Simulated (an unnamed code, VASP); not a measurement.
# Cu2O (Cuprite) in two plane-wave programs, part 2 of 3

One calculation is typed for both programs; each brings its own data sets. How far apart do they land? The cell is taken from a series of runs on this material, whose earlier steps may have relaxed, scaled, displaced or heated it; both programs get it as it stands.

VASP 6.6.1 and the unnamed code.

So far: The starting structure; the unnamed code: zone-centre phonons, PBEsol.

**3. VASP: zone-centre phonons, PBEsol**

Level of this step: PBEsol, no spin polarisation; plane waves and PAW (O, Cu) (VASP).

The same cell, functional and mesh now go to VASP, with its own data sets.

Lines of VASP's logs that name or quote its potential files are left out.

File INCAR:

```
SYSTEM = Cu2O
PREC = Accurate
ENCUT = 600
EDIFF = 1E-08
NELM = 120
ISMEAR = 0
SIGMA = 0.01
LREAL = .FALSE.
ALGO = Normal
GGA = PS
NBANDS = 34
LASPH = .TRUE.
LORBIT = 11
LWAVE = .FALSE.
LCHARG = .FALSE.
ISIF = 2
IBRION = 8
LEPSILON = .TRUE.
GGA_COMPAT = .FALSE.
EFERMI = MIDGAP
KPAR = 2
```

File POSCAR:

```
Cu2O
1.0
    4.3048898681      0.0000000000      0.0000000000
    0.0000000000      4.3048898681      0.0000000000
    0.0000000000      0.0000000000      4.3048898681
O Cu
2 4
Direct
    0.0000000000      0.0000000000      0.0000000000
    0.5000000000      0.5000000000      0.5000000000
    0.2500000000      0.2500000000      0.2500000000
    0.2500000000      0.7500000000      0.7500000000
    0.7500000000      0.7500000000      0.2500000000
    0.7500000000      0.2500000000      0.7500000000
```

File KPOINTS:

```
Automatic mesh
0
Gamma
8 8 8
0 0 0
```

Potentials, in the order of the species: O and Cu (PBE family, release 64).

The run is started by

```
> mpirun -np 2 vasp_std
```

What it wrote:

```text
[banner, memory and clock lines left out]
running    2 mpi-ranks, on    1 nodes
 distrk:  each k-point on    1 cores,    2 groups
 distr:  one band on    1 cores,    1 groups

 POSCAR found type information on POSCAR O Cu
 POSCAR found :  2 types and       6 ions
|                                                                             |
|               ----> ADVICE to this user running VASP <----                  |
|                                                                             |
|     You enforced a specific xc type in the INCAR file but a different       |
|     [... a line on the potential file left out ...]
|     I HOPE YOU KNOW WHAT YOU ARE DOING!                                     |
|                                                                             |

 LDA part: xc-table for (Slater+PW92), standard interpolation
 POSCAR, INCAR and KPOINTS ok, starting setup
 FFT: planning ... GRIDC
 FFT: planning ... GRID_SOFT
 FFT: planning ... GRID
 WAVECAR not read
 entering main loop
       N       E                     dE             d eps       ncg     rms          rms(c)
DAV:   1     0.547101624538E+03    0.54710E+03   -0.27921E+04  2380   0.286E+03
DAV:   2     0.608172418284E+02   -0.48628E+03   -0.47219E+03  2390   0.496E+02
DAV:   3    -0.295340355207E+02   -0.90351E+02   -0.86922E+02  3382   0.234E+02
DAV:   4    -0.360156748765E+02   -0.64816E+01   -0.63886E+01  3622   0.687E+01
DAV:   5    -0.360958571507E+02   -0.80182E-01   -0.80035E-01  3362   0.957E+00    0.191E+01
DAV:   6    -0.339251274175E+02    0.21707E+01   -0.70973E+01  3096   0.159E+02    0.137E+01
DAV:   7    -0.298148027980E+02    0.41103E+01   -0.16620E+01  3094   0.103E+02    0.333E+00
DAV:   8    -0.299379952825E+02   -0.12319E+00   -0.23712E+00  3208   0.100E+01    0.155E+00
DAV:   9    -0.299131416711E+02    0.24854E-01   -0.15994E-01  3318   0.525E+00    0.944E-01
DAV:  10    -0.298992062349E+02    0.13935E-01   -0.79870E-02  3326   0.526E+00    0.274E-01
DAV:  11    -0.298979738212E+02    0.12324E-02   -0.73535E-03  3696   0.110E+00    0.494E-02
DAV:  12    -0.298979686815E+02    0.51396E-05   -0.68548E-04  2980   0.267E-01    0.312E-02
DAV:  13    -0.298979654531E+02    0.32285E-05   -0.20463E-04  3152   0.232E-01    0.148E-02
DAV:  14    -0.298979621109E+02    0.33422E-05   -0.21766E-05  3300   0.101E-01    0.389E-03
DAV:  15    -0.298979619567E+02    0.15416E-06   -0.99276E-07  3614   0.159E-02    0.194E-03
DAV:  16    -0.298979619569E+02   -0.12824E-09   -0.40016E-07  3242   0.464E-03    0.268E-04
DAV:  17    -0.298979619632E+02   -0.63810E-08   -0.28726E-08  1762   0.214E-03
   1 F= -.29897962E+02 E0= -.29897962E+02  d E =0.000000E+00
 Linear response reoptimize wavefunctions to high precision
DAV:   1    -0.298979619758E+02   -0.12577E-07   -0.24587E-09  1414   0.738E-04
DAV:   2    -0.298979619760E+02   -0.12733E-09   -0.79383E-10  1322   0.262E-04
DAV:   3    -0.298979619759E+02    0.54570E-10   -0.23550E-10  1316   0.179E-04
 Linear response G [H, r] |phi>, progress :
  Direction:   1
       N       E                     dE             d eps       ncg     rms
RMM:   1    -0.158425466571E+03   -0.15843E+03   -0.39206E+02  3444   0.377E+02
RMM:   2    -0.153507702188E+03    0.49178E+01   -0.24959E+01  2971   0.809E+01
RMM:   3    -0.157868755401E+03   -0.43611E+01   -0.19518E+01  3680   0.301E+01
RMM:   4    -0.158361035976E+03   -0.49228E+00   -0.15700E+00  3652   0.615E+00
RMM:   5    -0.158399979986E+03   -0.38944E-01   -0.18103E-01  3800   0.172E+00
RMM:   6    -0.158404497036E+03   -0.45171E-02   -0.25073E-02  3917   0.505E-01
RMM:   7    -0.158405546651E+03   -0.10496E-02   -0.42911E-03  3918   0.175E-01
RMM:   8    -0.158405688516E+03   -0.14187E-03   -0.76707E-04  4021   0.696E-02
RMM:   9    -0.158405714397E+03   -0.25881E-04   -0.14969E-04  3901   0.332E-02
RMM:  10    -0.158405727878E+03   -0.13481E-04   -0.14653E-04  3939   0.197E-02
RMM:  11    -0.158405725026E+03    0.28523E-05   -0.97410E-05  3674   0.170E-02
RMM:  12    -0.158405729713E+03   -0.46872E-05   -0.14133E-04  3365   0.158E-02
RMM:  13    -0.158405719484E+03    0.10229E-04   -0.38372E-05  3255   0.159E-02
RMM:  14    -0.158405728831E+03   -0.93468E-05   -0.13156E-04  3252   0.159E-02
 Linear response G [H, r] |phi>, progress :
  Direction:   2
       N       E                     dE             d eps       ncg     rms
RMM:   1    -0.158317648187E+03   -0.15832E+03   -0.38895E+02  3525   0.376E+02
RMM:   2    -0.155894320819E+03    0.24233E+01   -0.24062E+01  2944   0.778E+01
RMM:   3    -0.160086101250E+03   -0.41918E+01   -0.19705E+01  3696   0.301E+01
RMM:   4    -0.160586534571E+03   -0.50043E+00   -0.14448E+00  3649   0.613E+00
RMM:   5    -0.160625322558E+03   -0.38788E-01   -0.17164E-01  3827   0.180E+00
RMM:   6    -0.160629867057E+03   -0.45445E-02   -0.25392E-02  3941   0.522E-01
[...]
RMM:  14    -0.226574835184E+01   -0.31907E-10   -0.60195E-07  2222   0.892E-04
RMM:  15    -0.226574835196E+01   -0.11269E-09   -0.60176E-07  2157   0.907E-04
 change of polarisation eV/A/(eV/A) component  3 :    -0.232    -0.229     4.531
 dielectric tensor                  component  3 :    -0.526    -0.519    11.278
 Linear response to external field, progress :
  Direction:   1
       N       E                     dE             d eps       ncg     rms          rms(c)
[...]
RMM:  14    -0.185620229488E+01   -0.66505E-06   -0.47126E-07  7361   0.896E-04    0.131E-05
RMM:  15    -0.185620287818E+01   -0.58330E-06   -0.46203E-07  6732   0.858E-04    0.116E-05
RMM:  16    -0.185620266057E+01    0.21760E-06   -0.46154E-07  4982   0.855E-04    0.422E-06
 change of polarisation eV/A/(eV/A) component  2 :    -0.384     3.575    -0.270
 dielectric tensor                  component  2 :    -0.872     9.109    -0.612
 Linear response to external field, progress :
  Direction:   3
       N       E                     dE             d eps       ncg     rms          rms(c)
RMM:   1    -0.775709224635E+00   -0.77571E+00   -0.29792E+00  5658   0.336E+01
RMM:   2    -0.163965058735E+01   -0.86394E+00    0.15888E+00  6294   0.732E+00    0.150E+00
RMM:   3    -0.175713379287E+01   -0.11748E+00    0.44862E-01  6534   0.376E+00    0.860E-01
RMM:   4    -0.184727157650E+01   -0.90138E-01   -0.32623E-02  7296   0.226E+00    0.106E-01
RMM:   5    -0.185094300485E+01   -0.36714E-02    0.12100E-03  7308   0.921E-01    0.737E-02
RMM:   6    -0.185357411779E+01   -0.26311E-02   -0.90108E-04  6893   0.426E-01    0.395E-02
RMM:   7    -0.185577189072E+01   -0.21978E-02   -0.27248E-04  6942   0.215E-01    0.946E-03
RMM:   8    -0.185610807612E+01   -0.33619E-03   -0.24388E-04  8154   0.930E-02    0.600E-03
RMM:   9    -0.185632938044E+01   -0.22130E-03   -0.21043E-05  8097   0.228E-02    0.288E-03
RMM:  10    -0.185617110873E+01    0.15827E-03   -0.27561E-06  8162   0.976E-03    0.906E-04
RMM:  11    -0.185618393828E+01   -0.12830E-04   -0.59947E-07  8327   0.292E-03    0.523E-04
RMM:  12    -0.185619848667E+01   -0.14548E-04   -0.69842E-07  7416   0.159E-03    0.918E-05
RMM:  13    -0.185620228065E+01   -0.37940E-05   -0.58200E-07  8589   0.105E-03    0.410E-05
RMM:  14    -0.185620289210E+01   -0.61145E-06   -0.60734E-07  7358   0.893E-04    0.125E-05
RMM:  15    -0.185620346521E+01   -0.57310E-06   -0.64003E-07  6691   0.854E-04    0.116E-05
RMM:  16    -0.185620322118E+01    0.24403E-06   -0.63546E-07  4977   0.851E-04    0.376E-06
 change of polarisation eV/A/(eV/A) component  3 :    -0.292    -0.363     3.575
 dielectric tensor                  component  3 :    -0.662    -0.822     9.109
 Linear response DOF=           2
 Linear response progress:
  Degree of freedom:   1/  2
       N       E                     dE             d eps       ncg     rms          rms(c)
RMM:   1    -0.372506821853E+00   -0.37251E+00    0.44267E-01 15429   0.467E+00
RMM:   2    -0.362528048364E+00    0.99788E-02   -0.21152E-02  8128   0.173E+00    0.137E-01
RMM:   3    -0.364514646834E+00   -0.19866E-02   -0.85819E-03  9755   0.609E-01    0.770E-02
RMM:   4    -0.364924063117E+00   -0.40942E-03   -0.97749E-04  8821   0.329E-01    0.781E-02
RMM:   5    -0.365684596870E+00   -0.76053E-03   -0.40608E-04  8846   0.189E-01    0.149E-02
RMM:   6    -0.365701053893E+00   -0.16457E-04   -0.22245E-04 11467   0.714E-02    0.856E-03
RMM:   7    -0.365671207419E+00    0.29846E-04   -0.59825E-06 10771   0.162E-02    0.756E-03
RMM:   8    -0.365663184098E+00    0.80233E-05   -0.15240E-06 11278   0.863E-03    0.179E-03
RMM:   9    -0.365645318980E+00    0.17865E-04   -0.40710E-07 11184   0.392E-03    0.671E-04
RMM:  10    -0.365636700772E+00    0.86182E-05   -0.17819E-07 11410   0.215E-03    0.440E-04
RMM:  11    -0.365637051061E+00   -0.35029E-06   -0.14350E-07  9884   0.924E-04    0.118E-04
RMM:  12    -0.365636785859E+00    0.26520E-06   -0.41049E-08 11669   0.573E-04    0.365E-05
RMM:  13    -0.365636991438E+00   -0.20558E-06   -0.43485E-08 11323   0.461E-04    0.341E-05
RMM:  14    -0.365636875360E+00    0.11608E-06   -0.40871E-08 10748   0.407E-04    0.140E-05
RMM:  15    -0.365636709525E+00    0.16583E-06   -0.39904E-08 12690   0.393E-04    0.236E-06
RMM:  16    -0.365636692536E+00    0.16989E-07   -0.24851E-08 13238   0.372E-04    0.230E-06
RMM:  17    -0.365636725345E+00   -0.32809E-07   -0.35999E-08 13311   0.369E-04    0.753E-07
RMM:  18    -0.365636721117E+00    0.42279E-08   -0.34709E-08 11505   0.366E-04    0.179E-07
 first order change of Fermi-energy   0.14759E-03
 force on displaced ion       1 direction 1 : -15.393   0.000  -0.000
 Born effective charge ion    1 direction 1 :  -1.642   0.000   0.000
 Linear response progress:
  Degree of freedom:   2/  2
       N       E                     dE             d eps       ncg     rms          rms(c)
RMM:   1    -0.248126544071E+00   -0.24813E+00   -0.27692E-01 15651   0.636E+00
RMM:   2    -0.243332269582E+00    0.47943E-02   -0.12386E-02 12911   0.125E+00    0.153E-01
RMM:   3    -0.243678342275E+00   -0.34607E-03   -0.30851E-03 15304   0.349E-01    0.968E-02
RMM:   4    -0.243951815389E+00   -0.27347E-03   -0.34322E-04 15339   0.130E-01    0.140E-02
RMM:   5    -0.243937894920E+00    0.13920E-04   -0.84794E-06 15726   0.285E-02    0.684E-03
RMM:   6    -0.243936758336E+00    0.11366E-05   -0.23332E-06 14146   0.930E-03    0.420E-03
RMM:   7    -0.243939682784E+00   -0.29244E-05    0.51855E-07 13181   0.109E-02    0.277E-03
RMM:   8    -0.243939982156E+00   -0.29937E-06   -0.11009E-06 13047   0.721E-03    0.420E-04
RMM:   9    -0.243935917012E+00    0.40651E-05    0.27975E-07 16366   0.239E-03    0.286E-04
RMM:  10    -0.243935172025E+00    0.74499E-06    0.10567E-07 16463   0.645E-04    0.209E-04
RMM:  11    -0.243934052246E+00    0.11198E-05    0.22542E-07 16766   0.427E-04    0.915E-05
RMM:  12    -0.243933753944E+00    0.29830E-06    0.36066E-07 14659   0.362E-04    0.457E-05
RMM:  13    -0.243933634115E+00    0.11983E-06   -0.62266E-08 17518   0.322E-04    0.174E-05
RMM:  14    -0.243933465339E+00    0.16878E-06    0.93745E-08 17907   0.285E-04    0.122E-05
RMM:  15    -0.243933441537E+00    0.23803E-07    0.13293E-07 17487   0.271E-04    0.806E-06
RMM:  16    -0.243933361325E+00    0.80212E-07    0.95923E-08 18479   0.266E-04    0.166E-06
RMM:  17    -0.243933370277E+00   -0.89521E-08    0.10576E-07 19325   0.259E-04    0.798E-07
RMM:  18    -0.243933358841E+00    0.11436E-07    0.12361E-07 16343   0.257E-04    0.260E-07
RMM:  19    -0.243933358792E+00    0.49006E-10    0.13155E-07 13841   0.256E-04    0.106E-07
RMM:  20    -0.243933358511E+00    0.28104E-09    0.13272E-07 11850   0.256E-04    0.677E-08
 first order change of Fermi-energy   0.70316E-04
 force on displaced ion       3 direction 1 :  -8.410  -6.699  -6.699
 Born effective charge ion    3 direction 1 :   0.819   0.414   0.414
 Born effective charges drift removed
 Linear response finished
```

[end of part 2 of 3]

[Lines on the potential files, build, host, timing and source positions are cut from VASP's logs without a mark.]

[Logs are printed without paths, hosts, clocks, repeated set-up lines and the standing remarks that a program may print on its own settings, such as how far it seeks lower states.]

[Hosts, paths, dates, database ids (printed as entryN), source tags and the programs' standing remarks are cut or masked in the printed files.]

[VASP runs that did not converge can be left out without a line of their own.]
